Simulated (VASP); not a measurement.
# CdAg (P4/mmm) in VASP: a series of runs

Runs on CdAg. Level: r2SCAN. Tasks: single point.

Everything below comes from runs of VASP 6.6.1. Logs are shortened: lines on timing, memory, paths and dates and some standing lists are left out, and cuts for length are marked.

### Step 1. The cell of the first run

The structure is tetragonal, space group P4/mmm (No. 123). The conventional cell has a = 3.280 Å, b = 3.280 Å, c = 3.380 Å, α = 90.00°, β = 90.00°, γ = 90.00°. Cd (site symmetry 4/mmm) has 8 Ag at 2.87 Å and 6 Cd at 3.28 to 3.38 Å within 3.8 Å. Ag (site symmetry 4/mmm) has 8 Cd at 2.87 Å and 6 Ag at 3.28 to 3.38 Å within 3.8 Å.

### Step 2. Single point, r2SCAN (strain -0.015 along x and y, +0.015 along z)

File POSCAR:

```
CdAg
1.0
    3.2800500000      0.0000000000      0.0000000000
    0.0000000000      3.2800500000      0.0000000000
    0.0000000000      0.0000000000      3.3799500000
Cd Ag
1 1
Direct
    0.5000000000      0.5000000000      0.5000000000
    0.0000000000      0.0000000000      0.0000000000
```

File INCAR.step1:

```
PREC     = Accurate       # precision mode
ENCUT    = 520            # plane-wave cutoff, eV
ISMEAR   = 0              # smearing method
SIGMA    = 0.15           # smearing width, eV
LREAL    = F              # projectors in reciprocal space
LASPH    = T              # aspherical terms in the spheres
NELM     = 100            # most SCF steps
NBANDS   = 18             # bands
GGA      = PE             # functional
ALGO     = Normal         # electronic algorithm
EDIFF    = 1E-4           # SCF threshold, eV
LWAVE    = T              # write WAVECAR
LCHARG   = F              # write CHGCAR
```

File INCAR.step2:

```
PREC     = Accurate       # precision mode
ENCUT    = 520            # plane-wave cutoff, eV
EDIFF    = 1E-7           # SCF threshold, eV
ISMEAR   = 0              # smearing method
SIGMA    = 0.15           # smearing width, eV
LREAL    = F              # projectors in reciprocal space
LASPH    = T              # aspherical terms in the spheres
NELM     = 100            # most SCF steps
ALGO     = Normal         # electronic algorithm
ISIF     = 2              # what is computed and relaxed
LWAVE    = F              # write WAVECAR
LCHARG   = F              # write CHGCAR
METAGGA  = R2SCAN         # meta-GGA
LMIXTAU  = T            
NBANDS   = 18             # bands
ISTART   = 1
```

File KPOINTS:

```
Automatic mesh
0
Gamma
  14 14 14
```

Potentials or basis: VASP PAW PBE potentials, release 64 (Cd, Ag).

Run with:

```
$ cat potpaw_PBE.64/Cd/POTCAR potpaw_PBE.64/Ag/POTCAR > POTCAR
$ cp INCAR.step1 INCAR
$ mpirun -np 1 vasp_std > vasp.out
$ cp INCAR.step2 INCAR
$ mpirun -np 1 vasp_std > vasp.out
```

OUTCAR:

```text
PREC = Accurate
   ENCUT = 520
   EDIFF = 1E-7
   ISMEAR = 0
   LREAL = F
   LASPH = T
   NELM = 100
   ISIF = 2
   METAGGA = R2SCAN
   ISTART = 1

 ion  position               nearest neighbor table
   1  0.500  0.500  0.500-   2 2.87   2 2.87   2 2.87   2 2.87   2 2.87   2 2.87   2 2.87   2 2.87

   2  0.000  0.000  0.000-   1 2.87   1 2.87   1 2.87   1 2.87   1 2.87   1 2.87   1 2.87   1 2.87

  LATTYP: Found a simple tetragonal cell.
 ALAT       =     3.2800500000
 C/A-ratio  =     1.0304568528

  Lattice vectors:

 A1 = (   3.2800500000,   0.0000000000,   0.0000000000)
 A2 = (   0.0000000000,   3.2800500000,   0.0000000000)
 A3 = (   0.0000000000,   0.0000000000,   3.3799500000)

Analysis of symmetry for initial positions (statically):
=====================================================================
 Subroutine PRICEL returns:
 Original cell was already a primitive cell.

 Routine SETGRP: Setting up the symmetry group for a
 simple tetragonal supercell.

 Subroutine GETGRP returns: Found 16 space group operations
 (whereof 16 operations were pure point group operations)
 out of a pool of 16 trial point group operations.

The static configuration has the point symmetry D_4h.

Analysis of symmetry for dynamics (positions and initial velocities):
=====================================================================
 Subroutine PRICEL returns:
 Original cell was already a primitive cell.

 Routine SETGRP: Setting up the symmetry group for a
 simple tetragonal supercell.

 Subroutine GETGRP returns: Found 16 space group operations
 (whereof 16 operations were pure point group operations)
 out of a pool of 16 trial point group operations.

The dynamic configuration has the point symmetry D_4h.

 Subroutine INISYM returns: Found 16 space group operations
 (whereof 16 operations are pure point group operations),
 and found     1 'primitive' translations

----------------------------------------------------------------------------------------

                                     Primitive cell

  volume of cell :      36.3640

  direct lattice vectors                    reciprocal lattice vectors
     3.280050000  0.000000000  0.000000000     0.304873401  0.000000000  0.000000000
     0.000000000  3.280050000  0.000000000     0.000000000  0.304873401  0.000000000
     0.000000000  0.000000000  3.379950000     0.000000000  0.000000000  0.295862365

  length of vectors
     3.280050000  3.280050000  3.379950000     0.304873401  0.304873401  0.295862365

  position of ions in fractional coordinates (direct lattice)
     0.500000000  0.500000000  0.500000000
     0.000000000  0.000000000  0.000000000

  ion indices of the primitive-cell ions
   primitive index   ion index
                 1           1
                 2           2

----------------------------------------------------------------------------------------

 KPOINTS: Automatic mesh

Automatic generation of k-mesh.
 Grid dimensions read from file:
 generate k-points for:   14   14   14

 Generating k-lattice:

  Cartesian coordinates                     Fractional coordinates (reciprocal lattice)
     0.021776672  0.000000000  0.000000000     0.071428571  0.000000000  0.000000000
     0.000000000  0.021776672  0.000000000     0.000000000  0.071428571  0.000000000
     0.000000000  0.000000000  0.021133026     0.000000000  0.000000000  0.071428571

  Length of vectors
     0.021776672  0.021776672  0.021133026

  Shift w.r.t. Gamma in fractional coordinates (k-lattice)
     0.000000000  0.000000000  0.000000000

 Subroutine IBZKPT returns following result:
 ===========================================

 Found    288 irreducible k-points:

 Following reciprocal coordinates:
            Coordinates               Weight
  0.000000  0.000000  0.000000      1.000000
  0.071429  0.000000  0.000000      4.000000
  0.142857  0.000000  0.000000      4.000000
  0.214286  0.000000  0.000000      4.000000
  0.285714  0.000000  0.000000      4.000000
  0.357143  0.000000  0.000000      4.000000
[... 16 lines left out ...]
  0.285714  0.214286  0.000000      8.000000
  0.357143  0.214286  0.000000      8.000000
 [... further k-points ...]
   k-points           NKPTS =    288   k-points in BZ     NKDIM =    288   number of bands    NBANDS=     18
   number of dos      NEDOS =    301   number of ions     NIONS =      2
   total plane-waves  NPLWV =  16128
   dimension x,y,z NGX =    24 NGY =   24 NGZ =   28
   dimension x,y,z NGXF=    48 NGYF=   48 NGZF=   56
   ions per type =               1   1
   NGX,Y,Z   is equivalent  to a cutoff of  12.16, 12.16, 13.77 a.u.
   NGXF,Y,Z  is equivalent  to a cutoff of  24.33, 24.33, 27.54 a.u.
 SYSTEM =  unknown system
   PREC   = accura    normal or accurate (medium, high low for compatibility)
   ISTART =      1    job   : 0-new  1-cont  2-samecut
   ICHARG =      0    charge: 1-file 2-atom 10-const
   ISPIN  =      1    spin polarized calculation?
   LNONCOLLINEAR =      F non collinear calculations
   LSORBIT =      F    spin-orbit coupling
   LASPH  =      T    aspherical Exc in radial PAW
   ENCUT  =  520.0 eV  38.22 Ry    6.18 a.u.   6.10  6.10  6.28*2*pi/ulx,y,z
   NELM   =    100;   NELMIN=  2; NELMDL=  0     # of ELM steps
   EDIFF  = 0.1E-06   stopping-criterion for ELM
   LREAL  =      F    real-space projection
   EDIFFG = 0.1E-05   stopping-criterion for IOM
   NSW    =      0    number of steps for IOM
   IBRION =     -1    ionic relax: 0-MD 1-quasi-New 2-CG
   NFREE  =      0    steps in history (QN), initial steepest desc. (CG)
   ISIF   =      2    stress and relaxation
   ISYM   =      2    0-nonsym 1-usesym 2-fastsym
   POTIM  = 0.5000    time-step for ionic-motion
   TEBEG  =    0.0;   TEEND  =   0.0 temperature during run
   PSTRESS=    0.0 pullay stress
   NELECT =      23.0000    total number of electrons
   NUPDOWN=      -1.0000    fix difference up-down
   EMIN   =  10.00;   EMAX   =-10.00  energy-range for DOS
   EFERMI =   0.00;   METHOD = LEGACY
   ISMEAR =     0;   SIGMA  =   0.15  broadening in eV -4-tet -1-fermi 0-gaus
   EFERMI_NEDOS =   21; number of points for ismear=-14 and -15
   IALGO  =     38    algorithm
   IMIX   =      4    mixing-type and parameters
     AMIX     =   0.40;   BMIX     =  1.00
     AMIX_MAG =   1.60;   BMIX_MAG =  1.00
  volume/ion in A,a.u.               =      18.18       122.70
  Fermi-wavevector in a.u.,A,eV,Ry     =   1.405272  2.655579 26.868639  1.974789
  Thomas-Fermi vector in A             =   2.527750
   LORBIT       =      0    0 simple, 1 ext, 2 COOP (PROOUT), +10 PAW based schemes
   METAGGA = R2SCAN    functional components
   LHFCALC =     F    Hartree Fock is set to
   AEXX    =    0.0000 exact exchange contribution
   IVDW    =     0    specifies the selected vdW correction
   LEPSILON=     F    determine dielectric tensor
   LRPA    =     F    only Hartree local field effects (RPA)
 non-spin polarized calculation
 Gauss-broadening in eV      SIGMA  =   0.15
  energy-cutoff  :      520.00
  volume of cell :       36.36
 maximum number of plane-waves:      1002
   NGX = 13   NGY = 13   NGZ = 13

 number of electron      22.9999989 magnetization

 Free energy of the ion-electron system (eV)
  ---------------------------------------------------
  ext. energy  EPLUGINS =         0.00000000
  ---------------------------------------------------
  free energy    TOTEN  =       -41.56652849 eV

  energy without entropy =      -41.56145096  energy(sigma->0) =      -41.56398973

 E-fermi :   6.0170     XC(G=0): -12.7776

 val. band max:        6.0017592783   @ k =   0.3571   0.3571   0.0714
 cond. band min:       6.0324461815   @ k =   0.5000   0.2143   0.5000
 fundamental gap:      0.0306869032
 Fermi energy:         6.0169572422

 k-point     1 :       0.0000    0.0000    0.0000
  band No.  band energies     occupation
      1      -4.0269      2.00000
      2      -3.9975      2.00000
      3      -3.2646      2.00000
      4      -3.2646      2.00000
      5      -3.2380      2.00000
      6      -3.2130      2.00000
[... 10 lines left out ...]
     17      17.4181      0.00000
     18      23.3796      0.00000

 k-point     2 :       0.0714    0.0000    0.0000
  band No.  band energies     occupation
      1      -4.0048      2.00000
      2      -3.9770      2.00000
      3      -3.2726      2.00000
      4      -3.2579      2.00000
      5      -3.2211      2.00000
      6      -3.1535      2.00000
[... 10 lines left out ...]
     17      18.0689      0.00000
     18      23.3852      0.00000

 k-point     3 :       0.1429    0.0000    0.0000
  band No.  band energies     occupation
      1      -3.9637      2.00000
      2      -3.9012      2.00000
      3      -3.2950      2.00000
      4      -3.2438      2.00000
      5      -3.2390      2.00000
      6      -2.8986      2.00000
[... 10 lines left out ...]
     17      19.8465      0.00000
     18      22.6075      0.00000

 k-point     4 :       0.2143    0.0000    0.0000
  band No.  band energies     occupation
      1      -3.9122      2.00000
      2      -3.7874      2.00000
      3      -3.3270      2.00000
      4      -3.2763      2.00000
      5      -3.2113      2.00000
      6      -2.4764      2.00000
[... 375 lines left out ...]
      4      -3.4040      2.00000
      5      -3.2514      2.00000
      6      -1.6791      2.00000
[... 10 lines left out ...]
     17      21.2124      0.00000
     18      21.8462      0.00000

 k-point    23 :       0.2857    0.2143    0.0000
  band No.  band energies     occupation
      1      -3.7422      2.00000
      2      -3.5642      2.00000
      3      -3.4735      2.00000
      4      -3.4431      2.00000
      5      -3.2804      2.00000
      6      -1.1560      2.00000
[... 10 lines left out ...]
     17      20.4293      0.00000
     18      21.3794      0.00000

 k-point    24 :       0.3571    0.2143    0.0000
  band No.  band energies     occupation
      1      -3.7097      2.00000
      2      -3.6297      2.00000
      3      -3.4761      2.00000
      4      -3.3585      2.00000
      5      -3.3095      2.00000
      6      -0.6111      2.00000
[... 10 lines left out ...]
     17      19.5739      0.00000
     18      19.9501      0.00000

 [... further k-points ...]
[... 5 lines left out ...]
  --------------------------------------------------------------------------------------
  -------------------------------------------------------------------------------------
  Total        0.7348495      0.7348495      0.7240473      0.0000000     -0.0000000      0.0000000
  in kB       32.3770865     32.3770865     31.9011472      0.0000000     -0.0000000      0.0000000
  external PRESSURE =      32.2184401 kB  Pullay stress =       0.0000000 kB

 VOLUME and BASIS-vectors are now :
 -----------------------------------------------------------------------------
  energy-cutoff  :      520.00
  volume of cell :       36.36
      direct lattice vectors                 reciprocal lattice vectors
     3.280050000  0.000000000  0.000000000     0.304873401  0.000000000  0.000000000
     0.000000000  3.280050000  0.000000000     0.000000000  0.304873401  0.000000000
     0.000000000  0.000000000  3.379950000     0.000000000  0.000000000  0.295862365

 POSITION                                       TOTAL-FORCE (eV/Angst)
 -----------------------------------------------------------------------------------
      1.64003      1.64003      1.68998         0.000000      0.000000      0.000000
      0.00000      0.00000      0.00000         0.000000      0.000000      0.000000
 -----------------------------------------------------------------------------------
    total drift:                                0.000000      0.000000     -0.000000

  FREE ENERGIE OF THE ION-ELECTRON SYSTEM (eV)
  ---------------------------------------------------
  free  energy   TOTEN  =       -41.5665284860 eV

  energy  without entropy=      -41.5614509641  energy(sigma->0) =      -41.56398973
```

Wall time 5 min (1 thread of AMD EPYC 9R14 (Zen 4), shared host); peak memory 0.28 GiB.

What came out:

- Free energy: -41.5665 eV
- Pressure: 3.2 GPa
- Band gap on the k mesh: zero (an odd number of electrons rules out a gap without spin polarisation)

Caveat: the cell differs from its parent crystal (strain -0.015 along x and y, +0.015 along z); the cell stands under pressure; the PAW data sets were made with another functional, which shifts forces and pressure a little.

### Step 3. Single point, r2SCAN (strain +0.000 along x and y, -0.015 along z)

File POSCAR:

```
CdAg
1.0
    3.3300000000      0.0000000000      0.0000000000
    0.0000000000      3.3300000000      0.0000000000
    0.0000000000      0.0000000000      3.2800500000
Cd Ag
1 1
Direct
    0.5000000000      0.5000000000      0.5000000000
    0.0000000000      0.0000000000      0.0000000000
```

File INCAR.step1:

```
SYSTEM = CdAg
PREC     = Accurate       ! precision mode
ENCUT    = 520            ! plane-wave cutoff, eV
ISMEAR   = 0              ! smearing method
SIGMA    = 0.15           ! smearing width, eV
LREAL    = .False.        ! projectors in reciprocal space
LASPH    = .True.         ! aspherical terms in the spheres
NELM     = 80             ! most SCF steps
NBANDS   = 18             ! bands
GGA      = PE             ! functional
ALGO     = Normal         ! electronic algorithm
EDIFF    = 1E-4           ! SCF threshold, eV
LWAVE    = .True.         ! write WAVECAR
LCHARG   = .False.        ! write CHGCAR
```

File INCAR.step2:

```
SYSTEM = CdAg
PREC     = Accurate       ! precision mode
ENCUT    = 520            ! plane-wave cutoff, eV
EDIFF    = 1E-6           ! SCF threshold, eV
ISMEAR   = 0              ! smearing method
SIGMA    = 0.15           ! smearing width, eV
LREAL    = .False.        ! projectors in reciprocal space
LASPH    = .True.         ! aspherical terms in the spheres
NELM     = 80             ! most SCF steps
ALGO     = Normal         ! electronic algorithm
ISIF     = 2              ! what is computed and relaxed
LWAVE    = .False.        ! write WAVECAR
LCHARG   = .False.        ! write CHGCAR
METAGGA  = R2SCAN         ! meta-GGA
LMIXTAU  = .True.       
NBANDS   = 18             ! bands
ISTART   = 1
```

File KPOINTS:

```
Automatic mesh
0
Gamma
  14 14 14
  0 0 0
```

Potentials or basis: VASP PAW PBE potentials, release 64 (Cd, Ag).

Run with:

```
$ cat potpaw_PBE.64/Cd/POTCAR potpaw_PBE.64/Ag/POTCAR > POTCAR
$ cp INCAR.step1 INCAR
$ mpirun -np 1 vasp_std > vasp.out
$ cp INCAR.step2 INCAR
$ mpirun -np 1 vasp_std > vasp.out
```

Wall time 5.9 min (1 thread of AMD EPYC 9R14 (Zen 4), shared host); peak memory 0.29 GiB.

It converged, with:

```
Free energy            : -41.5667 eV
Pressure               : 3.2 GPa
Band gap on the k mesh : zero (an odd number of electrons rules out a gap without spin polarisation)
```

Stress tensor (GPa, compression positive):
```
3.05 0.00 0.00
0.00 3.05 0.00
0.00 0.00 3.39
```

Levels at points of the mesh, in eV from the Fermi level:
```csv
k point,band 8,band 9,band 10,band 11,band 12,band 13,band 14,band 15,band 16,band 17
"(0.00, 0.00, 0.00)",-5.61,-4.70,-4.69,-4.69,5.21,5.21,5.66,10.28,11.00,11.32
"(0.50, 0.00, 0.00)",-5.40,-5.34,-4.98,-4.86,-3.14,10.74,11.08,11.16,11.51,11.70
"(0.50, 0.50, 0.00)",-4.79,-4.79,-4.47,-1.63,-1.63,1.44,1.89,12.26,12.62,12.62
"(0.00, 0.00, 0.50)",-5.40,-5.40,-4.88,-4.83,-2.99,10.89,10.89,11.20,11.20,11.70
"(0.50, 0.00, 0.50)",-4.81,-4.80,-4.43,-1.57,-1.53,1.59,2.05,11.92,12.34,12.35
"(0.50, 0.50, 0.50)",-6.22,-4.44,-4.39,2.77,4.25,4.32,4.32,4.36,4.50,4.50
```

Caveat: the cell differs from its parent crystal (strain +0.000 along x and y, -0.015 along z); the cell stands under pressure; the PAW data sets were made with another functional, which shifts forces and pressure a little.

(Continued in part 2 of 2.)

The gap in the log of VASP goes by the Fermi energy; the results here count the filled bands.